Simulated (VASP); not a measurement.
# Li2MnO2 (P-3m1) in VASP: single point with LDA+U

Aim: the single point of Li2MnO2 with LDA+U.

Everything below comes from runs of VASP 6.6.1. Logs are shortened: lines on timing, memory, paths and dates and some standing lists are left out, and cuts for length are marked.

## 1. The cell of the first run

It takes space group P-3m1 (No. 164, trigonal). The conventional cell has a = 3.195 Å, b = 3.195 Å, c = 5.303 Å, α = 90.00°, β = 90.00°, γ = 120.00°. Within 2.5 Å of Li (site symmetry 3m) lie 4 O at 1.91 to 1.99 Å and 3 Li at 2.18 Å. Within 3.0 Å of Mn (site symmetry -3m) lie 6 O at 2.27 Å and 6 Li at 2.78 Å. Within 2.5 Å of O (site symmetry 3m) lie 4 Li at 1.91 to 1.99 Å and 3 Mn at 2.27 Å.

## 2. Single point, LDA+U, collinear spin, antiferromagnetic start

The input, INCAR:

```
SYSTEM = Li2MnO2
PREC = Accurate
ENCUT = 520
EDIFF = 1E-6
ISMEAR = -1
SIGMA = 0.1
LREAL = .False.
LASPH = .True.
NELM = 150
ALGO = Normal
ISIF = 2
LWAVE = .False.
LCHARG = .False.
ISPIN = 2
MAGMOM = 0 0 0 0 4.73 -4.73 0.08 -0.08 -0.08 0.08
LORBIT = 11
LMAXMIX = 4
LDAU = .True.
LDAUTYPE = 2
LDAUL = -1 2 -1
LDAUU = 0 5.2 0
LDAUJ = 0 0 0
LDAUPRINT = 1
NBANDS = 46
```

The input, KPOINTS:

```
Automatic mesh
0
Gamma
  8 8 2
  0 0 0
```

The input, POSCAR:

```
Li2MnO2
1.0
    3.1950000000      0.0000000000      0.0000000000
   -1.5975000000      2.7669511651      0.0000000000
    0.0000000000      0.0000000000     10.6060000000
Li Mn O
4 2 4
Direct
    0.6666666667      0.3333333333      0.1955000000
    0.6666666667      0.3333333333      0.6955000000
    0.3333333333      0.6666666667      0.3045000000
    0.3333333333      0.6666666667      0.8045000000
    0.0000000000      0.0000000000      0.0000000000
    0.0000000000      0.0000000000      0.5000000000
    0.3333333333      0.6666666667      0.1245000000
    0.3333333333      0.6666666667      0.6245000000
    0.6666666667      0.3333333333      0.3755000000
    0.6666666667      0.3333333333      0.8755000000
```

Potentials or basis: VASP PAW LDA potentials, release 64 (Li_sv, Mn_pv, O).

Command:

```
cat potpaw_LDA.64/Li_sv/POTCAR potpaw_LDA.64/Mn_pv/POTCAR potpaw_LDA.64/O/POTCAR > POTCAR
mpirun -np 1 vasp_std > vasp.out
```

OUTCAR:

```text
SYSTEM = Li2MnO2
   PREC = Accurate
   ENCUT = 520
   EDIFF = 1E-6
   ISMEAR = -1
   LREAL = .False.
   LASPH = .True.
   NELM = 150
   ISIF = 2
   ISPIN = 2
   LORBIT = 11

 ion  position               nearest neighbor table
   1  0.667  0.333  0.196-   9 1.91   7 1.99   7 1.99   7 1.99   3 2.18   3 2.18   3 2.18   5 2.78
                             5 2.78   5 2.78
   2  0.667  0.333  0.696-  10 1.91   8 1.99   8 1.99   8 1.99   4 2.18   4 2.18   4 2.18   6 2.78
                             6 2.78   6 2.78
   3  0.333  0.667  0.304-   7 1.91   9 1.99   9 1.99   9 1.99   1 2.18   1 2.18   1 2.18   6 2.78
                             6 2.78   6 2.78
   4  0.333  0.667  0.804-   8 1.91  10 1.99  10 1.99  10 1.99   2 2.18   2 2.18   2 2.18   5 2.78
                             5 2.78   5 2.78
   5  0.000  0.000  0.000-   7 2.27  10 2.27  10 2.27   7 2.27  10 2.27   7 2.27   1 2.78   4 2.78
                             4 2.78   1 2.78   1 2.78   4 2.78
   6  0.000  0.000  0.500-   8 2.27   9 2.27   9 2.27   8 2.27   9 2.27   8 2.27   2 2.78   3 2.78
                             3 2.78   2 2.78   2 2.78   3 2.78
   7  0.333  0.667  0.124-   3 1.91   1 1.99   1 1.99   1 1.99   5 2.27   5 2.27   5 2.27
   8  0.333  0.667  0.624-   4 1.91   2 1.99   2 1.99   2 1.99   6 2.27   6 2.27   6 2.27
   9  0.667  0.333  0.376-   1 1.91   3 1.99   3 1.99   3 1.99   6 2.27   6 2.27   6 2.27
  10  0.667  0.333  0.876-   2 1.91   4 1.99   4 1.99   4 1.99   5 2.27   5 2.27   5 2.27

  LATTYP: Found a hexagonal cell.
 ALAT       =     3.1950000000
 C/A-ratio  =     3.3195618153

  Lattice vectors:

 A1 = (   3.1950000000,   0.0000000000,   0.0000000000)
 A2 = (  -1.5975000000,   2.7669511651,   0.0000000000)
 A3 = (   0.0000000000,   0.0000000000,  10.6060000000)

Analysis of symmetry for initial positions (statically):
=====================================================================
 Subroutine PRICEL returns following result:

  LATTYP: Found a hexagonal cell.
 ALAT       =     3.1950000000
 C/A-ratio  =     1.6597809077
[... 12 lines left out ...]
 Subroutine GETGRP returns: Found 12 space group operations
 (whereof 12 operations were pure point group operations)
 out of a pool of 24 trial point group operations.

The static configuration has the point symmetry D_3d.

Analysis of symmetry for dynamics (positions and initial velocities):
=====================================================================
 Subroutine PRICEL returns following result:

  LATTYP: Found a hexagonal cell.
 ALAT       =     3.1950000000
 C/A-ratio  =     1.6597809077
[... 12 lines left out ...]
 Subroutine GETGRP returns: Found 12 space group operations
 (whereof 12 operations were pure point group operations)
 out of a pool of 24 trial point group operations.

The dynamic configuration has the point symmetry D_3d.
[... 250 lines left out ...]
 Fermi energy:         5.2938532447

 spin component 1

 k-point     1 :       0.0000    0.0000    0.0000
  band No.  band energies     occupation
      1     -44.4545      1.00000
      2     -44.4410      1.00000
      3     -44.4410      1.00000
      4     -39.9101      1.00000
      5     -39.8908      1.00000
      6     -39.8908      1.00000
[... 909 lines left out ...]
     42      12.9991      0.00000
     43      13.0684      0.00000
 Fermi energy:         5.2938532447

 spin component 2

 k-point     1 :       0.0000    0.0000    0.0000
  band No.  band energies     occupation
      1     -44.4545      1.00000
      2     -44.4410      1.00000
      3     -44.4410      1.00000
      4     -39.9101      1.00000
      5     -39.8908      1.00000
      6     -39.8908      1.00000
[... 909 lines left out ...]
     42      12.9991      0.00000
     43      13.0684      0.00000
 [bands above 43 left out]

------------------------ aborting loop because EDIFF is reached ----------------------------------------

  FORCE on cell =-STRESS in cart. coord.  units (eV):
  Direction    XX          YY          ZZ          XY          YZ          ZX
  --------------------------------------------------------------------------------------
  -------------------------------------------------------------------------------------
  Total       -4.0805973     -4.0805973     -5.2686431      0.0000000      0.0000000     -0.0000000
  in kB      -69.7285022    -69.7285022    -90.0296125      0.0000000      0.0000000     -0.0000000
  external PRESSURE =     -76.4955389 kB  Pullay stress =       0.0000000 kB

 VOLUME and BASIS-vectors are now :
 -----------------------------------------------------------------------------
  energy-cutoff  :      520.00
  volume of cell :       93.76
      direct lattice vectors                 reciprocal lattice vectors
     3.195000000  0.000000000  0.000000000     0.312989045  0.180704310  0.000000000
    -1.597500000  2.766951165  0.000000000     0.000000000  0.361408619  0.000000000
     0.000000000  0.000000000 10.606000000     0.000000000  0.000000000  0.094286253

 POSITION                                       TOTAL-FORCE (eV/Angst)
 -----------------------------------------------------------------------------------
      1.59750      0.92232      2.07347         0.000000      0.000000     -0.852820
      1.59750      0.92232      7.37647         0.000000      0.000000     -0.852820
     -0.00000      1.84463      3.22953        -0.000000     -0.000000      0.852820
     -0.00000      1.84463      8.53253        -0.000000     -0.000000      0.852820
      0.00000      0.00000      0.00000         0.000000      0.000000      0.000000
      0.00000      0.00000      5.30300         0.000000      0.000000      0.000000
     -0.00000      1.84463      1.32045        -0.000000     -0.000000     -0.029056
     -0.00000      1.84463      6.62345        -0.000000     -0.000000     -0.029056
      1.59750      0.92232      3.98255         0.000000      0.000000      0.029056
      1.59750      0.92232      9.28555         0.000000      0.000000      0.029056
 -----------------------------------------------------------------------------------
    total drift:                                0.000000     -0.000000      0.000000

  FREE ENERGIE OF THE ION-ELECTRON SYSTEM (eV)
  ---------------------------------------------------
  free  energy   TOTEN  =       -63.7610749827 eV

  energy  without entropy=      -63.7610749116  energy(sigma->0) =      -63.76107495

 total charge

# of ion       s       p       d       tot
------------------------------------------
    1        2.037   0.112   0.000   2.148
    2        2.037   0.112   0.000   2.148
    3        2.037   0.112   0.000   2.148
    4        2.037   0.112   0.000   2.148
    5        0.210   6.176   4.947  11.334
    6        0.210   6.176   4.947  11.334
    7        1.532   3.449   0.000   4.981
    8        1.532   3.449   0.000   4.981
    9        1.532   3.449   0.000   4.981
   10        1.532   3.449   0.000   4.981
--------------------------------------------------
tot         14.695  26.596   9.895  51.186

 magnetization (x)

# of ion       s       p       d       tot
------------------------------------------
    1        0.000  -0.000   0.000  -0.000
    2       -0.000   0.000   0.000   0.000
    3       -0.000   0.000   0.000   0.000
    4        0.000  -0.000   0.000  -0.000
    5        0.021   0.017   4.569   4.608
    6       -0.021  -0.017  -4.569  -4.608
    7        0.009   0.063   0.000   0.072
    8       -0.009  -0.063   0.000  -0.072
    9       -0.009  -0.063   0.000  -0.072
   10        0.009   0.063   0.000   0.072
--------------------------------------------------
tot          0.000   0.000   0.000   0.000
```

OSZICAR:

```text
N       E                     dE             d eps       ncg     rms          rms(c)
DAV:   1     0.718743390962E+03    0.71874E+03   -0.31429E+04  3888   0.158E+03
DAV:   2     0.112445970529E+02   -0.70750E+03   -0.65688E+03  3776   0.467E+02
DAV:   3    -0.655109920397E+02   -0.76756E+02   -0.75410E+02  4858   0.149E+02
DAV:   4    -0.713200015520E+02   -0.58090E+01   -0.56106E+01  6554   0.343E+01
DAV:   5    -0.715947156375E+02   -0.27471E+00   -0.27450E+00  5004   0.600E+00    0.212E+01
DAV:   6    -0.634093115614E+02    0.81854E+01   -0.55469E+01  4858   0.549E+01    0.253E+01
DAV:   7    -0.641740641502E+02   -0.76475E+00   -0.70186E+00  4236   0.166E+01    0.142E+01
DAV:   8    -0.638569665854E+02    0.31710E+00   -0.11948E+00  5138   0.687E+00    0.934E+00
DAV:   9    -0.637670498922E+02    0.89917E-01   -0.44902E-01  4262   0.479E+00    0.881E-01
DAV:  10    -0.637613110171E+02    0.57389E-02   -0.54178E-02  4790   0.187E+00    0.356E-01
DAV:  11    -0.637612069731E+02    0.10404E-03   -0.79945E-03  4228   0.486E-01    0.196E-01
DAV:  12    -0.637610447932E+02    0.16218E-03   -0.11435E-03  5066   0.185E-01    0.812E-02
DAV:  13    -0.637610691571E+02   -0.24364E-04   -0.24708E-04  4394   0.109E-01    0.730E-02
DAV:  14    -0.637610778882E+02   -0.87311E-05   -0.21573E-05  5026   0.379E-02    0.280E-02
DAV:  15    -0.637610741213E+02    0.37669E-05   -0.21720E-05  4308   0.225E-02    0.607E-03
DAV:  16    -0.637610749827E+02   -0.86145E-06   -0.18068E-06  3124   0.772E-03
   1 F= -.63761075E+02 E0= -.63761075E+02  d E =-.711087E-07  mag=     0.0000
```

It took 2.4 min on 1 thread of AMD EPYC 7R13 (Zen 3), shared host; peak memory 0.23 GiB.

What came out:

| Item | Value |
| --- | --- |
| Free energy | -63.7611 eV |
| Largest force | 0.853 eV/Å |
| Band gap on the k mesh | 3.02 eV |
| Net moment | 0.00 μB per cell |
| Site moments | Li -0.00, +0.00 (each value once); Mn +4.61, -4.61; O +0.07, -0.07 (each value once) μB |
| Valence electrons inside the program's atomic spheres | Li 2.15; Mn 11.33; O 4.98 |

Forces on the atoms (eV/Å):
```
Li   0.000  0.000 -0.853
Li   0.000  0.000 -0.853
Li   0.000  0.000  0.853
Li   0.000  0.000  0.853
Mn   0.000  0.000  0.000
Mn   0.000  0.000  0.000
O    0.000  0.000 -0.029
O    0.000  0.000 -0.029
O    0.000  0.000  0.029
O    0.000  0.000  0.029
```

Eigenvalues of the final occupation matrices:
| site | spin | trace | eigenvalues |
| --- | --- | --- | --- |
| site 5 d | 1 | 4.77 | 0.94 0.94 0.94 0.98 0.98 |
| site 5 d | 2 | 0.19 | 0.02 0.02 0.02 0.07 0.07 |
| site 6 d | 1 | 0.19 | 0.02 0.02 0.02 0.07 0.07 |
| site 6 d | 2 | 4.77 | 0.94 0.94 0.94 0.98 0.98 |

Caveat: the cutoff is under 1.25 times the usual one of these potentials, so pressure, stress and relaxed cells hold a basis-set (Pulay) error.
